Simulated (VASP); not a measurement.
# BaPm (P1) in VASP: convergence with ENCUT

Aim: find how far ENCUT must go before the results for BaPm settle, at PBE. This setting moves, with any that are tied to it; all else stays.

Everything below comes from runs of VASP 6.6.1. Logs are shortened: lines on timing, memory, paths and dates and some standing lists are left out, and cuts for length are marked.

**1. The cell of the first run**

The typed cell holds 2 atoms: a = 3.968 Å, b = 3.968 Å, c = 6.523 Å, α = 90.00°, β = 90.00°, γ = 120.00°.

The cell comes from a database or a generator and needn't be the stable form of this composition.

The cell isn't the ideal one: atoms moved at random, drawn with an rms of 0.02 Å.

**2. With ENCUT 200 eV**

INCAR

```
SYSTEM = BaPm
ALGO     = Normal         ! electronic algorithm
EDIFF    = 1E-7           ! SCF threshold, eV
ENCUT    = 200            ! plane-wave cutoff, eV
GGA      = PE             ! functional
ISIF     = 2              ! what is computed and relaxed
ISMEAR   = 1              ! smearing method
ISPIN    = 2              ! spin polarisation
LASPH    = .True.         ! aspherical terms in the spheres
LCHARG   = .False.        ! write CHGCAR
LMAXMIX  = 6              ! l up to which the mixer works
LORBIT   = 11             ! projections on sites
LREAL    = .False.        ! projectors in reciprocal space
LWAVE    = .False.        ! write WAVECAR
MAGMOM   = 4 0            ! initial moments
NELM     = 100            ! most SCF steps
PREC     = Accurate       ! precision mode
SIGMA    = 0.1            ! smearing width, eV
```

KPOINTS

```
k-points
0
Gamma
  6 6 3
  0 0 0
```

POSCAR

```
BaPm
1.0
    3.9675108916      0.0000000000      0.0000000000
   -1.9837554458      3.4359652219      0.0000000000
    0.0000000000      0.0000000000      6.5226240000
Pm Ba
1 1
Direct
    0.6649720000      0.3299970000      0.0010820000
    0.0030370000      0.0035440000      0.5021190000
```

Potentials or basis: VASP PAW PBE potentials, release 64 (Pm, Ba_sv).

Started as:

```bash
> cat potpaw_PBE.64/Pm/POTCAR potpaw_PBE.64/Ba_sv/POTCAR > POTCAR
> mpirun -np 1 vasp_std > vasp.out
```

Wall time 3.2 min (1 thread of Intel Xeon 6975P-C (Granite Rapids), shared host); peak memory 0.18 GiB.

No converged result was reached.

**3. With ENCUT 250 eV**

Edit INCAR of step 2 so:

```diff
@@ -3,3 +3,3 @@
 EDIFF    = 1E-7           ! SCF threshold, eV
-ENCUT    = 200            ! plane-wave cutoff, eV
+ENCUT    = 250            ! plane-wave cutoff, eV
 GGA      = PE             ! functional
```

KPOINTS is that of step 2.

POSCAR is that of step 2.

Potentials or basis: VASP PAW PBE potentials, release 64 (Pm, Ba_sv).

Started as:

```bash
> cat potpaw_PBE.64/Pm/POTCAR potpaw_PBE.64/Ba_sv/POTCAR > POTCAR
> mpirun -np 1 vasp_std > vasp.out
```

Run time: 3.9 min. Hardware: 1 thread of Intel Xeon 6975P-C (Granite Rapids), shared host; peak memory 0.2 GiB.

The run did not converge.

**4. With ENCUT 300 eV**

Edit INCAR of step 3 so:

```diff
@@ -3,3 +3,3 @@
 EDIFF    = 1E-7           ! SCF threshold, eV
-ENCUT    = 250            ! plane-wave cutoff, eV
+ENCUT    = 300            ! plane-wave cutoff, eV
 GGA      = PE             ! functional
```

KPOINTS is that of step 3.

POSCAR is that of step 3.

Started as:

```bash
> cat potpaw_PBE.64/Pm/POTCAR potpaw_PBE.64/Ba_sv/POTCAR > POTCAR
> mpirun -np 1 vasp_std > vasp.out
```

Wall time 2.7 min (1 thread of Intel Xeon 6975P-C (Granite Rapids), shared host); peak memory 0.23 GiB.

Results:

* Free energy: -9.2680 eV
* Largest force: 0.021 eV/Å
* Band gap on the k mesh: none (metal or under the smearing width)
* Net moment: 5.22 μB per cell
* Site moments: Pm +4.59; Ba +0.00 μB
* Valence electrons inside the program's atomic spheres: Pm 12.39; Ba 8.03

**5. With ENCUT 350 eV**

Edit INCAR of step 4 so:

```diff
@@ -3,3 +3,3 @@
 EDIFF    = 1E-7           ! SCF threshold, eV
-ENCUT    = 300            ! plane-wave cutoff, eV
+ENCUT    = 350            ! plane-wave cutoff, eV
 GGA      = PE             ! functional
```

KPOINTS is that of step 4.

POSCAR is that of step 4.

Started as:

```bash
> cat potpaw_PBE.64/Pm/POTCAR potpaw_PBE.64/Ba_sv/POTCAR > POTCAR
> mpirun -np 1 vasp_std > vasp.out
```

Run time: 2.5 min. Hardware: 1 thread of Intel Xeon 6975P-C (Granite Rapids), shared host; peak memory 0.25 GiB.

What came out:

```yaml
Free_energy: -9.2999 eV
Largest_force: 0.021 eV/Å
Band_gap_on_the_k_mesh: none (metal or under the smearing width)
Net_moment: 5.22 μB per cell
Site_moments: Pm +4.59; Ba +0.00 μB
Valence_electrons_inside_the_program's_atomic_spheres: Pm 12.38; Ba 8.03
```

**6. With ENCUT 400 eV**

Edit INCAR of step 5 so:

```diff
@@ -3,3 +3,3 @@
 EDIFF    = 1E-7           ! SCF threshold, eV
-ENCUT    = 350            ! plane-wave cutoff, eV
+ENCUT    = 400            ! plane-wave cutoff, eV
 GGA      = PE             ! functional
```

KPOINTS is that of step 5.

POSCAR is that of step 5.

Potentials or basis: VASP PAW PBE potentials, release 64 (Pm, Ba_sv).

Started as:

```bash
> cat potpaw_PBE.64/Pm/POTCAR potpaw_PBE.64/Ba_sv/POTCAR > POTCAR
> mpirun -np 1 vasp_std > vasp.out
```

Wall time 9.8 min (1 thread of Intel Xeon 6975P-C (Granite Rapids), shared host); peak memory 0.31 GiB.

The calculation stopped without meeting its thresholds.

**7. With ENCUT 450 eV**

Edit INCAR of step 6 so:

```diff
@@ -3,3 +3,3 @@
 EDIFF    = 1E-7           ! SCF threshold, eV
-ENCUT    = 400            ! plane-wave cutoff, eV
+ENCUT    = 450            ! plane-wave cutoff, eV
 GGA      = PE             ! functional
```

KPOINTS is that of step 6.

POSCAR is that of step 6.

Started as:

```bash
> cat potpaw_PBE.64/Pm/POTCAR potpaw_PBE.64/Ba_sv/POTCAR > POTCAR
> mpirun -np 1 vasp_std > vasp.out
```

Run time: 11 min. Hardware: 1 thread of Intel Xeon 6975P-C (Granite Rapids), shared host; peak memory 0.33 GiB.

The calculation stopped without meeting its thresholds.

**8. With ENCUT 500 eV**

Edit INCAR of step 7 so:

```diff
@@ -3,3 +3,3 @@
 EDIFF    = 1E-7           ! SCF threshold, eV
-ENCUT    = 450            ! plane-wave cutoff, eV
+ENCUT    = 500            ! plane-wave cutoff, eV
 GGA      = PE             ! functional
```

KPOINTS is that of step 7.

POSCAR is that of step 7.

Potentials or basis: VASP PAW PBE potentials, release 64 (Pm, Ba_sv).

Started as:

```bash
> cat potpaw_PBE.64/Pm/POTCAR potpaw_PBE.64/Ba_sv/POTCAR > POTCAR
> mpirun -np 1 vasp_std > vasp.out
```

OUTCAR:

```text
SYSTEM = BaPm
   EDIFF = 1E-7
   ENCUT = 500
   GGA = PE
   ISIF = 2
   ISMEAR = 1
   ISPIN = 2
   LASPH = .True.
   LORBIT = 11
   LREAL = .False.
   NELM = 100
   PREC = Accurate

 Found     56 irreducible k-points:

 Following reciprocal coordinates:
            Coordinates               Weight
  0.000000  0.000000  0.000000      1.000000
  0.166667  0.000000  0.000000      2.000000
  0.000000  0.166667  0.000000      2.000000
 -0.166667  0.166667  0.000000      2.000000
  0.333333  0.000000  0.000000      2.000000
  0.000000  0.333333  0.000000      2.000000
   k-points           NKPTS =     56   k-points in BZ     NKDIM =     56   number of bands    NBANDS=     18
   number of dos      NEDOS =    301   number of ions     NIONS =      2
   total plane-waves  NPLWV =  43200
   dimension x,y,z NGX =    30 NGY =   30 NGZ =   48
   dimension x,y,z NGXF=    60 NGYF=   60 NGZF=   96
   ions per type =               1   1
   NGX,Y,Z   is equivalent  to a cutoff of  12.57, 12.57, 12.23 a.u.
   NGXF,Y,Z  is equivalent  to a cutoff of  25.14, 25.14, 24.47 a.u.
 SYSTEM =  BaPm
   PREC   = accura    normal or accurate (medium, high low for compatibility)
   ISTART =      0    job   : 0-new  1-cont  2-samecut
   ICHARG =      2    charge: 1-file 2-atom 10-const
   ISPIN  =      2    spin polarized calculation?
   LNONCOLLINEAR =      F non collinear calculations
   LSORBIT =      F    spin-orbit coupling
   LASPH  =      T    aspherical Exc in radial PAW
   ENCUT  =  500.0 eV  36.75 Ry    6.06 a.u.   7.23  7.23 11.89*2*pi/ulx,y,z
   NELM   =    100;   NELMIN=  2; NELMDL= -5     # of ELM steps
   EDIFF  = 0.1E-06   stopping-criterion for ELM
   LREAL  =      F    real-space projection
   EDIFFG = 0.1E-05   stopping-criterion for IOM
   NSW    =      0    number of steps for IOM
   IBRION =     -1    ionic relax: 0-MD 1-quasi-New 2-CG
   NFREE  =      0    steps in history (QN), initial steepest desc. (CG)
   ISIF   =      2    stress and relaxation
   ISYM   =      2    0-nonsym 1-usesym 2-fastsym
   POTIM  = 0.5000    time-step for ionic-motion
   TEBEG  =    0.0;   TEEND  =   0.0 temperature during run
   PSTRESS=    0.0 pullay stress
   NELECT =      25.0000    total number of electrons
   NUPDOWN=      -1.0000    fix difference up-down
   EMIN   =  10.00;   EMAX   =-10.00  energy-range for DOS
   EFERMI =   0.00;   METHOD = LEGACY
   ISMEAR =     1;   SIGMA  =   0.10  broadening in eV -4-tet -1-fermi 0-gaus
   EFERMI_NEDOS =   21; number of points for ismear=-14 and -15
   IALGO  =     38    algorithm
   IMIX   =      4    mixing-type and parameters
     AMIX     =   0.40;   BMIX     =  1.00
     AMIX_MAG =   1.60;   BMIX_MAG =  1.00
  volume/ion in A,a.u.               =      44.46       300.02
  Fermi-wavevector in a.u.,A,eV,Ry     =   1.072486  2.026705 15.649787  1.150227
  Thomas-Fermi vector in A             =   2.208258
   LORBIT       =     11    0 simple, 1 ext, 2 COOP (PROOUT), +10 PAW based schemes
   GGA     = PE    functional components
   LHFCALC =     F    Hartree Fock is set to
   AEXX    =    0.0000 exact exchange contribution
   IVDW    =     0    specifies the selected vdW correction
   LEPSILON=     F    determine dielectric tensor
   LRPA    =     F    only Hartree local field effects (RPA)
 spin polarized calculation
 Methfessel and Paxton  Order N= 1 SIGMA  =   0.10
  energy-cutoff  :      500.00
  volume of cell :       88.92
 maximum number of plane-waves:      2280
 NGX is ok and might be reduce to    30
   NGX = 15   NGY = 15   NGZ = 23

 number of electron      24.9999998 magnetization       5.2192767

 Free energy of the ion-electron system (eV)
  ---------------------------------------------------
  ext. energy  EPLUGINS =         0.00000000
  ---------------------------------------------------
  free energy    TOTEN  =        -9.35438472 eV

  energy without entropy =       -9.35794576  energy(sigma->0) =       -9.35557174

 E-fermi :   3.5222     XC(G=0):  -8.6695

 val. band max:        3.5200068014   @ k =  -0.1667   0.0000   0.3333
 cond. band min:       3.5242385891   @ k =  -0.1667   0.1667   0.3333
 fundamental gap:      0.0042317877
 Fermi energy:         3.5222090300

 spin component 1

 k-point     1 :       0.0000    0.0000    0.0000
  band No.  band energies     occupation
      1     -35.4524      1.00000
      2     -24.6919      1.00000
      3     -15.9406      1.00000
      4     -15.6755      1.00000
      5     -15.6681      1.00000
      6      -9.9562      1.00000
[... 10 lines left out ...]
     17       3.6294     -0.03107
     18       5.1791     -0.00000

 k-point     2 :       0.1667    0.0000    0.0000
  band No.  band energies     occupation
      1     -35.4459      1.00000
      2     -24.6632      1.00000
      3     -15.9252      1.00000
      4     -15.7640      1.00000
      5     -15.6951      1.00000
      6      -9.9224      1.00000
[... 10 lines left out ...]
     17       3.6166     -0.01832
     18       4.5138     -0.00000

 k-point     3 :       0.0000    0.1667    0.0000
  band No.  band energies     occupation
      1     -35.4459      1.00000
      2     -24.6632      1.00000
      3     -15.9248      1.00000
      4     -15.7696      1.00000
      5     -15.6898      1.00000
      6      -9.9221      1.00000
[... 10 lines left out ...]
     17       3.5989      0.01894
     18       4.4976     -0.00000

 k-point     4 :      -0.1667    0.1667    0.0000
  band No.  band energies     occupation
      1     -35.4459      1.00000
      2     -24.6632      1.00000
      3     -15.9256      1.00000
      4     -15.7629      1.00000
      5     -15.6957      1.00000
      6      -9.9223      1.00000
[... 10 lines left out ...]
     17       3.6307     -0.03186
     18       4.5062     -0.00000

 k-point     5 :       0.3333    0.0000    0.0000
  band No.  band energies     occupation
      1     -35.4330      1.00000
      2     -24.6048      1.00000
      3     -15.9530      1.00000
      4     -15.8863      1.00000
      5     -15.7381      1.00000
      6     -10.2205      1.00000
[... 10 lines left out ...]
     17       3.6223     -0.02527
     18       3.7082     -0.01224

 k-point     6 :       0.0000    0.3333    0.0000
  band No.  band energies     occupation
      1     -35.4330      1.00000
      2     -24.6048      1.00000
      3     -15.9526      1.00000
      4     -15.8925      1.00000
      5     -15.7322      1.00000
      6     -10.2186      1.00000
[... 10 lines left out ...]
     17       3.5889      0.05217
     18       3.7229     -0.00781

 [... further k-points ...]

 spin component 2

 k-point     1 :       0.0000    0.0000    0.0000
  band No.  band energies     occupation
      1     -33.2907      1.00000
      2     -24.6883      1.00000
      3     -14.4015      1.00000
      4     -14.0537      1.00000
      5     -14.0324      1.00000
      6      -9.8952      1.00000
[... 10 lines left out ...]
     17       6.0867      0.00000
     18       6.3205      0.00000

 k-point     2 :       0.1667    0.0000    0.0000
  band No.  band energies     occupation
      1     -33.2831      1.00000
      2     -24.6592      1.00000
      3     -14.3829      1.00000
      4     -14.1452      1.00000
      5     -14.0696      1.00000
      6      -9.8643      1.00000
[... 10 lines left out ...]
     17       6.2520      0.00000
     18       6.3245      0.00000

 k-point     3 :       0.0000    0.1667    0.0000
  band No.  band energies     occupation
      1     -33.2831      1.00000
      2     -24.6592      1.00000
      3     -14.3818      1.00000
      4     -14.1597      1.00000
      5     -14.0562      1.00000
      6      -9.8639      1.00000
[... 10 lines left out ...]
     17       6.2439      0.00000
     18       6.3216      0.00000

 k-point     4 :      -0.1667    0.1667    0.0000
  band No.  band energies     occupation
      1     -33.2831      1.00000
      2     -24.6592      1.00000
      3     -14.3841      1.00000
      4     -14.1407      1.00000
      5     -14.0731      1.00000
      6      -9.8642      1.00000
[... 10 lines left out ...]
     17       6.2391      0.00000
     18       6.3195      0.00000

 k-point     5 :       0.3333    0.0000    0.0000
  band No.  band energies     occupation
      1     -33.2680      1.00000
      2     -24.6001      1.00000
      3     -14.3827      1.00000
      4     -14.3090      1.00000
      5     -14.1175      1.00000
      6     -10.2305      1.00000
[... 10 lines left out ...]
     17       6.1551      0.00000
     18       6.3311      0.00000

 k-point     6 :       0.0000    0.3333    0.0000
  band No.  band energies     occupation
      1     -33.2680      1.00000
      2     -24.6001      1.00000
      3     -14.3700      1.00000
      4     -14.3373      1.00000
      5     -14.1019      1.00000
      6     -10.2298      1.00000
[... 10 lines left out ...]
     17       6.2388      0.00000
     18       6.3127      0.00000

 [... further k-points ...]
[... 5 lines left out ...]
  --------------------------------------------------------------------------------------
  -------------------------------------------------------------------------------------
  Total        0.6098993      0.5157093      0.8532230     -0.0091188      0.0055483     -0.0217577
  in kB       10.9895384      9.2923660     15.3738945     -0.1643073      0.0999734     -0.3920437
  external PRESSURE =      11.8852663 kB  Pullay stress =       0.0000000 kB

 VOLUME and BASIS-vectors are now :
 -----------------------------------------------------------------------------
  energy-cutoff  :      500.00
  volume of cell :       88.92
      direct lattice vectors                 reciprocal lattice vectors
     3.967510892  0.000000000  0.000000000     0.252047197  0.145519517  0.000000000
    -1.983755446  3.435965222  0.000000000     0.000000000  0.291039034  0.000000000
     0.000000000  0.000000000  6.522624000     0.000000000  0.000000000  0.153312532

 POSITION                                       TOTAL-FORCE (eV/Angst)
 -----------------------------------------------------------------------------------
      1.98365      1.13386      0.00706        -0.001744      0.022883      0.005781
      0.00502      0.01218      3.27513         0.001744     -0.022883     -0.005781
 -----------------------------------------------------------------------------------
    total drift:                               -0.000265      0.000377      0.000548

  FREE ENERGIE OF THE ION-ELECTRON SYSTEM (eV)
  ---------------------------------------------------
  free  energy   TOTEN  =        -9.3543847249 eV

  energy  without entropy=       -9.3579457645  energy(sigma->0) =       -9.35557174

 total charge

# of ion       s       p       d       f       tot
--------------------------------------------------
    1        2.047   5.496   0.383   4.427  12.354
    2        2.083   5.511   0.431   0.000   8.025
--------------------------------------------------
tot          4.130  11.007   0.814   4.427  20.379

 magnetization (x)

# of ion       s       p       d       f       tot
--------------------------------------------------
    1       -0.006   0.019   0.165   4.419   4.597
    2       -0.003   0.003   0.017   0.000   0.017
--------------------------------------------------
tot         -0.009   0.022   0.183   4.419   4.614
```

Wall time 13 min (1 thread of Intel Xeon 6975P-C (Granite Rapids), shared host); peak memory 0.34 GiB.

What came out:

| Item | Value |
| --- | --- |
| Free energy | -9.3544 eV |
| Pressure | 1.2 GPa |
| Largest force | 0.024 eV/Å |
| Band gap on the k mesh | none (metal or under the smearing width) |
| Net moment | 5.22 μB per cell |
| Site moments | Pm +4.60; Ba +0.02 μB |
| Valence electrons inside the program's atomic spheres | Pm 12.35; Ba 8.03 |

**9. With ENCUT 600 eV**

Edit INCAR of step 8 so:

```diff
@@ -3,3 +3,3 @@
 EDIFF    = 1E-7           ! SCF threshold, eV
-ENCUT    = 500            ! plane-wave cutoff, eV
+ENCUT    = 600            ! plane-wave cutoff, eV
 GGA      = PE             ! functional
```

KPOINTS is that of step 8.

POSCAR is that of step 8.

Potentials or basis: VASP PAW PBE potentials, release 64 (Pm, Ba_sv).

Started as:

```bash
> cat potpaw_PBE.64/Pm/POTCAR potpaw_PBE.64/Ba_sv/POTCAR > POTCAR
> mpirun -np 1 vasp_std > vasp.out
```

It took 15 min on 1 thread of Intel Xeon 6975P-C (Granite Rapids), shared host.

The calculation hadn't finished when its time ran out.

**10. With ENCUT 800 eV**

Edit INCAR of step 9 so:

```diff
@@ -3,3 +3,3 @@
 EDIFF    = 1E-7           ! SCF threshold, eV
-ENCUT    = 600            ! plane-wave cutoff, eV
+ENCUT    = 800            ! plane-wave cutoff, eV
 GGA      = PE             ! functional
```

KPOINTS is that of step 9.

POSCAR is that of step 9.

Started as:

```bash
> cat potpaw_PBE.64/Pm/POTCAR potpaw_PBE.64/Ba_sv/POTCAR > POTCAR
> mpirun -np 1 vasp_std > vasp.out
```

Wall time 15 min (1 thread of Intel Xeon 6975P-C (Granite Rapids), shared host).

The run was cut off at its time limit.

**11. Result**

```tsv
ENCUT	energy less the tightest run, at zero smearing (meV/atom)	largest force (eV/Å)	SCF cycles	CPU time (s)	peak memory (GiB)
200 eV	not converged	-	-	-	-
250 eV	not converged	-	-	-	-
300 eV	42.53	0.021	64	160	0.23
350 eV	26.54	0.021	52	150	0.25
400 eV	not converged	-	-	-	-
450 eV	not converged	-	-	-	-
500 eV	0.00	0.024	92	760	0.34
600 eV	timed out after 910 s	-	-	-	-
800 eV	timed out after 920 s	-	-	-	-
```

Against the tightest run, the largest force stays within 0.005 eV/Å from 300 eV on. Not settled before the last step: the energy (to 1 meV/atom). The tightest run that finished is the yardstick and may itself not be fully converged.

Caveats: the magnetic or orbital state may not be the lowest; spin-orbit coupling is left out, which moves the levels of the heavy elements; without U or exact exchange the f levels are misplaced, which can close gaps and shift moments and volumes.
